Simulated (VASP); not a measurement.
# KCaF3 (Pm-3m) in VASP: a series of runs

Runs on KCaF3. Level: PBEsol. Tasks: single point.

All numbers are computed with VASP 6.6.1; they aren't measurements. Logs are shortened: lines on timing, memory, paths and dates and some standing lists are left out, and cuts for length are marked.

### Step 1. The cell of the first run

Symmetry: Pm-3m, No. 221, cubic system. Conventional cell: a = 4.482 Å, b = 4.482 Å, c = 4.482 Å, α = 90.00°, β = 90.00°, γ = 90.00°. Within 4.2 Å of K (site symmetry m-3m) lie 12 F at 3.17 Å and 8 Ca at 3.88 Å. Within 3.0 Å of Ca (site symmetry m-3m) lie 6 F at 2.24 Å. F (site symmetry 4/mmm) has 2 Ca at 2.24 Å within 3.0 Å.

### Step 2. Single point, PBEsol

Input file INCAR:

```
SYSTEM = KCaF3
ALGO = Normal
EDIFF = 1E-6
ENCUT = 600
GGA = PS
GGA_COMPAT = .FALSE.
ISIF = 2
ISMEAR = 0
LASPH = .TRUE.
LCHARG = .FALSE.
LREAL = .FALSE.
LWAVE = .FALSE.
NBANDS = 28
NELM = 120
PREC = Accurate
SIGMA = 0.01
```

Input file KPOINTS:

```
k-points
0
G
  2 2 2
  0 0 0
```

Input file POSCAR:

```
KCaF3
1.0
    4.4817260000      0.0000000000      0.0000000000
    0.0000000000      4.4817260000      0.0000000000
    0.0000000000      0.0000000000      4.4817260000
K Ca F
1 1 3
Direct
    0.5000000000      0.5000000000      0.5000000000
    0.0000000000      0.0000000000      0.0000000000
    0.0000000000      0.5000000000      0.0000000000
    0.0000000000      0.0000000000      0.5000000000
    0.5000000000      0.0000000000      0.0000000000
```

Potentials or basis: VASP PAW PBE potentials, release 64 (K_sv, Ca_sv, F).

Run with:

```sh
$ cat potpaw_PBE.64/K_sv/POTCAR potpaw_PBE.64/Ca_sv/POTCAR potpaw_PBE.64/F/POTCAR > POTCAR
$ mpirun -np 1 vasp_std > vasp.out
```

OUTCAR:

```text
SYSTEM = KCaF3
   EDIFF = 1E-6
   ENCUT = 600
   GGA = PS
   ISIF = 2
   ISMEAR = 0
   LASPH = .TRUE.
   LREAL = .FALSE.
   NELM = 120
   PREC = Accurate

 ion  position               nearest neighbor table
   1  0.500  0.500  0.500-
   2  0.000  0.000  0.000-   3 2.24   4 2.24   5 2.24   4 2.24   3 2.24   5 2.24
   3  0.000  0.500  0.000-   2 2.24   2 2.24
   4  0.000  0.000  0.500-   2 2.24   2 2.24
   5  0.500  0.000  0.000-   2 2.24   2 2.24

  LATTYP: Found a simple cubic cell.
 ALAT       =     4.4817260000

  Lattice vectors:

 A1 = (   4.4817260000,   0.0000000000,   0.0000000000)
 A2 = (   0.0000000000,   4.4817260000,   0.0000000000)
 A3 = (   0.0000000000,   0.0000000000,   4.4817260000)

Analysis of symmetry for initial positions (statically):
=====================================================================
 Subroutine PRICEL returns:
 Original cell was already a primitive cell.

 Routine SETGRP: Setting up the symmetry group for a
 simple cubic supercell.

 Subroutine GETGRP returns: Found 48 space group operations
 (whereof 48 operations were pure point group operations)
 out of a pool of 48 trial point group operations.

The static configuration has the point symmetry O_h .

Analysis of symmetry for dynamics (positions and initial velocities):
=====================================================================
 Subroutine PRICEL returns:
 Original cell was already a primitive cell.

 Routine SETGRP: Setting up the symmetry group for a
 simple cubic supercell.

 Subroutine GETGRP returns: Found 48 space group operations
 (whereof 48 operations were pure point group operations)
 out of a pool of 48 trial point group operations.

The dynamic configuration has the point symmetry O_h .

 Subroutine INISYM returns: Found 48 space group operations
 (whereof 48 operations are pure point group operations),
 and found     1 'primitive' translations

----------------------------------------------------------------------------------------

                                     Primitive cell

  volume of cell :      90.0194

  direct lattice vectors                    reciprocal lattice vectors
     4.481726000  0.000000000  0.000000000     0.223128322  0.000000000  0.000000000
     0.000000000  4.481726000  0.000000000     0.000000000  0.223128322  0.000000000
     0.000000000  0.000000000  4.481726000     0.000000000  0.000000000  0.223128322

  length of vectors
     4.481726000  4.481726000  4.481726000     0.223128322  0.223128322  0.223128322

  position of ions in fractional coordinates (direct lattice)
     0.500000000  0.500000000  0.500000000
     0.000000000  0.000000000  0.000000000
     0.000000000  0.500000000  0.000000000
     0.000000000  0.000000000  0.500000000
     0.500000000  0.000000000  0.000000000

  ion indices of the primitive-cell ions
   primitive index   ion index
                 1           1
                 2           2
                 3           3
                 4           4
                 5           5

----------------------------------------------------------------------------------------

 KPOINTS: k-points

Automatic generation of k-mesh.
 Grid dimensions read from file:
 generate k-points for:    2    2    2

 Generating k-lattice:

  Cartesian coordinates                     Fractional coordinates (reciprocal lattice)
     0.111564161  0.000000000  0.000000000     0.500000000  0.000000000  0.000000000
     0.000000000  0.111564161  0.000000000     0.000000000  0.500000000  0.000000000
     0.000000000  0.000000000  0.111564161     0.000000000  0.000000000  0.500000000

  Length of vectors
     0.111564161  0.111564161  0.111564161

  Shift w.r.t. Gamma in fractional coordinates (k-lattice)
     0.000000000  0.000000000  0.000000000

 Subroutine IBZKPT returns following result:
 ===========================================

 Found      4 irreducible k-points:

 Following reciprocal coordinates:
            Coordinates               Weight
  0.000000  0.000000  0.000000      1.000000
  0.500000  0.000000  0.000000      3.000000
  0.500000  0.500000  0.000000      3.000000
  0.500000  0.500000  0.500000      1.000000
   k-points           NKPTS =      4   k-points in BZ     NKDIM =      4   number of bands    NBANDS=     28
   number of dos      NEDOS =    301   number of ions     NIONS =      5
   total plane-waves  NPLWV =  46656
   dimension x,y,z NGX =    36 NGY =   36 NGZ =   36
   dimension x,y,z NGXF=    72 NGYF=   72 NGZF=   72
   ions per type =               1   1   3
   NGX,Y,Z   is equivalent  to a cutoff of  13.35, 13.35, 13.35 a.u.
   NGXF,Y,Z  is equivalent  to a cutoff of  26.71, 26.71, 26.71 a.u.
 SYSTEM =  KCaF3
   PREC   = accura    normal or accurate (medium, high low for compatibility)
   ISTART =      0    job   : 0-new  1-cont  2-samecut
   ICHARG =      2    charge: 1-file 2-atom 10-const
   ISPIN  =      1    spin polarized calculation?
   LNONCOLLINEAR =      F non collinear calculations
   LSORBIT =      F    spin-orbit coupling
   LASPH  =      T    aspherical Exc in radial PAW
   ENCUT  =  600.0 eV  44.10 Ry    6.64 a.u.   8.95  8.95  8.95*2*pi/ulx,y,z
   NELM   =    120;   NELMIN=  2; NELMDL= -5     # of ELM steps
   EDIFF  = 0.1E-05   stopping-criterion for ELM
   LREAL  =      F    real-space projection
   EDIFFG = 0.1E-04   stopping-criterion for IOM
   NSW    =      0    number of steps for IOM
   IBRION =     -1    ionic relax: 0-MD 1-quasi-New 2-CG
   NFREE  =      0    steps in history (QN), initial steepest desc. (CG)
   ISIF   =      2    stress and relaxation
   ISYM   =      2    0-nonsym 1-usesym 2-fastsym
   POTIM  = 0.5000    time-step for ionic-motion
   TEBEG  =    0.0;   TEEND  =   0.0 temperature during run
   PSTRESS=    0.0 pullay stress
   NELECT =      40.0000    total number of electrons
   NUPDOWN=      -1.0000    fix difference up-down
   EMIN   =  10.00;   EMAX   =-10.00  energy-range for DOS
   EFERMI =   0.00;   METHOD = LEGACY
   ISMEAR =     0;   SIGMA  =   0.01  broadening in eV -4-tet -1-fermi 0-gaus
   EFERMI_NEDOS =   21; number of points for ismear=-14 and -15
   IALGO  =     38    algorithm
   IMIX   =      4    mixing-type and parameters
     AMIX     =   0.40;   BMIX     =  1.00
     AMIX_MAG =   1.60;   BMIX_MAG =  1.00
  volume/ion in A,a.u.               =      18.00       121.50
  Fermi-wavevector in a.u.,A,eV,Ry     =   1.249250  2.360741 21.233616  1.560627
  Thomas-Fermi vector in A             =   2.383300
   LORBIT       =      0    0 simple, 1 ext, 2 COOP (PROOUT), +10 PAW based schemes
   GGA     = PS    functional components
   LHFCALC =     F    Hartree Fock is set to
   AEXX    =    0.0000 exact exchange contribution
   IVDW    =     0    specifies the selected vdW correction
   LEPSILON=     F    determine dielectric tensor
   LRPA    =     F    only Hartree local field effects (RPA)
 non-spin polarized calculation
 Gauss-broadening in eV      SIGMA  =   0.01
  energy-cutoff  :      600.00
  volume of cell :       90.02
 maximum number of plane-waves:      3016
 NGX is ok and might be reduce to    36
   NGX = 17   NGY = 17   NGZ = 17

 number of electron      40.0000007 magnetization

 Free energy of the ion-electron system (eV)
  ---------------------------------------------------
  ext. energy  EPLUGINS =         0.00000000
  ---------------------------------------------------
  free energy    TOTEN  =       -26.20287549 eV

  energy without entropy =      -26.20287549  energy(sigma->0) =      -26.20287549

 E-fermi :  -2.5067     XC(G=0):  -8.6264

 val. band max:       -2.6658991099   @ k =   0.5000   0.5000   0.5000
 cond. band min:       3.3435374491   @ k =   0.0000   0.0000   0.0000
 fundamental gap:      6.0094365590
 Fermi energy:        -2.5067314196

 k-point     1 :       0.0000    0.0000    0.0000
  band No.  band energies     occupation
      1     -38.0121      2.00000
      2     -29.2199      2.00000
      3     -21.7415      2.00000
      4     -21.6280      2.00000
      5     -21.6280      2.00000
      6     -19.2460      2.00000
      7     -19.2460      2.00000
      8     -19.2460      2.00000
      9     -12.7380      2.00000
     10     -12.7380      2.00000
     11     -12.7380      2.00000
     12      -3.5518      2.00000
     13      -3.5518      2.00000
     14      -3.5518      2.00000
     15      -3.0466      2.00000
     16      -3.0466      2.00000
     17      -3.0466      2.00000
     18      -2.8372      2.00000
     19      -2.8372      2.00000
     20      -2.8372      2.00000
     21       3.3435      0.00000
     22       6.1118      0.00000
     23       6.1118      0.00000
     24       6.1118      0.00000
     25       6.3494      0.00000
     26       6.3494      0.00000
     27       8.3965      0.00000
     28       8.3965      0.00000

 k-point     2 :       0.5000    0.0000    0.0000
  band No.  band energies     occupation
      1     -38.0071      2.00000
      2     -29.2166      2.00000
      3     -22.1407      2.00000
      4     -21.7103      2.00000
      5     -21.6256      2.00000
      6     -19.2411      2.00000
      7     -19.2411      2.00000
      8     -18.4988      2.00000
      9     -12.7587      2.00000
     10     -12.7303      2.00000
     11     -12.7303      2.00000
     12      -4.1471      2.00000
     13      -3.4978      2.00000
     14      -3.4452      2.00000
     15      -3.4452      2.00000
     16      -3.2890      2.00000
     17      -3.2890      2.00000
     18      -3.1703      2.00000
     19      -2.9058      2.00000
     20      -2.9058      2.00000
     21       5.4388      0.00000
     22       6.0080      0.00000
     23       6.4690      0.00000
     24       6.8976      0.00000
     25       6.8976      0.00000
     26       7.2372      0.00000
     27       8.0719      0.00000
     28       8.5447      0.00000

 k-point     3 :       0.5000    0.5000    0.0000
  band No.  band energies     occupation
      1     -38.0022      2.00000
      2     -29.2134      2.00000
      3     -22.1417      2.00000
      4     -22.1417      2.00000
      5     -21.6638      2.00000
      6     -19.2367      2.00000
      7     -18.4962      2.00000
      8     -18.4962      2.00000
      9     -12.7735      2.00000
     10     -12.7735      2.00000
     11     -12.7201      2.00000
     12      -4.2933      2.00000
     13      -4.1156      2.00000
     14      -3.9937      2.00000
     15      -3.3469      2.00000
     16      -3.3469      2.00000
     17      -3.2354      2.00000
     18      -3.2354      2.00000
     19      -3.1478      2.00000
     20      -2.6758      2.00000
     21       6.4055      0.00000
     22       6.6944      0.00000
     23       6.6944      0.00000
     24       6.7114      0.00000
     25       7.7411      0.00000
     26       7.7411      0.00000
     27       8.2964      0.00000
     28       8.9404      0.00000

 k-point     4 :       0.5000    0.5000    0.5000
  band No.  band energies     occupation
      1     -37.9972      2.00000
      2     -29.2107      2.00000
      3     -22.1361      2.00000
      4     -22.1361      2.00000
      5     -22.1361      2.00000
      6     -18.4935      2.00000
      7     -18.4935      2.00000
      8     -18.4935      2.00000
      9     -12.7927      2.00000
     10     -12.7927      2.00000
     11     -12.7927      2.00000
     12      -4.4114      2.00000
     13      -3.9886      2.00000
     14      -3.9886      2.00000
     15      -3.9411      2.00000
     16      -3.9411      2.00000
     17      -3.9411      2.00000
     18      -2.6659      2.00000
     19      -2.6659      2.00000
     20      -2.6659      2.00000
     21       6.9614      0.00000
     22       6.9614      0.00000
     23       6.9614      0.00000
     24       7.2713      0.00000
     25       7.2713      0.00000
     26       7.2713      0.00000
     27       8.2514      0.00000
     28      10.0168      0.00000

------------------------ aborting loop because EDIFF is reached ----------------------------------------

  FORCE on cell =-STRESS in cart. coord.  units (eV):
  Direction    XX          YY          ZZ          XY          YZ          ZX
  --------------------------------------------------------------------------------------
  -------------------------------------------------------------------------------------
  Total       -1.1040322     -1.1040322     -1.1040322     -0.0000000     -0.0000000      0.0000000
  in kB      -19.6497230    -19.6497230    -19.6497230     -0.0000000     -0.0000000      0.0000000
  external PRESSURE =     -19.6497230 kB  Pullay stress =       0.0000000 kB

 VOLUME and BASIS-vectors are now :
 -----------------------------------------------------------------------------
  energy-cutoff  :      600.00
  volume of cell :       90.02
      direct lattice vectors                 reciprocal lattice vectors
     4.481726000  0.000000000  0.000000000     0.223128322  0.000000000  0.000000000
     0.000000000  4.481726000  0.000000000     0.000000000  0.223128322  0.000000000
     0.000000000  0.000000000  4.481726000     0.000000000  0.000000000  0.223128322

 POSITION                                       TOTAL-FORCE (eV/Angst)
 -----------------------------------------------------------------------------------
      2.24086      2.24086      2.24086         0.000000      0.000000      0.000000
      0.00000      0.00000      0.00000         0.000000      0.000000      0.000000
      0.00000      2.24086      0.00000         0.000000      0.000000      0.000000
      0.00000      0.00000      2.24086         0.000000      0.000000      0.000000
      2.24086      0.00000      0.00000         0.000000      0.000000      0.000000
 -----------------------------------------------------------------------------------
    total drift:                                0.000000      0.000000     -0.000000

  FREE ENERGIE OF THE ION-ELECTRON SYSTEM (eV)
  ---------------------------------------------------
  free  energy   TOTEN  =       -26.2028754896 eV

  energy  without entropy=      -26.2028754896  energy(sigma->0) =      -26.20287549
```

Run time: 26 s. Hardware: 1 thread of Intel Xeon 8259CL, shared host; peak memory 0.21 GiB.

Results:

| Item | Value |
| --- | --- |
| Free energy | -26.2029 eV |
| Pressure | -2.0 GPa |
| Band gap on the k mesh | 6.01 eV (least direct gap 6.18 eV) |

Caveat: the k points lie up to 0.70 Å⁻¹ apart; the PAW data sets were made with another functional, which shifts forces and pressure a little.

(Continued in part 2 of 3.)
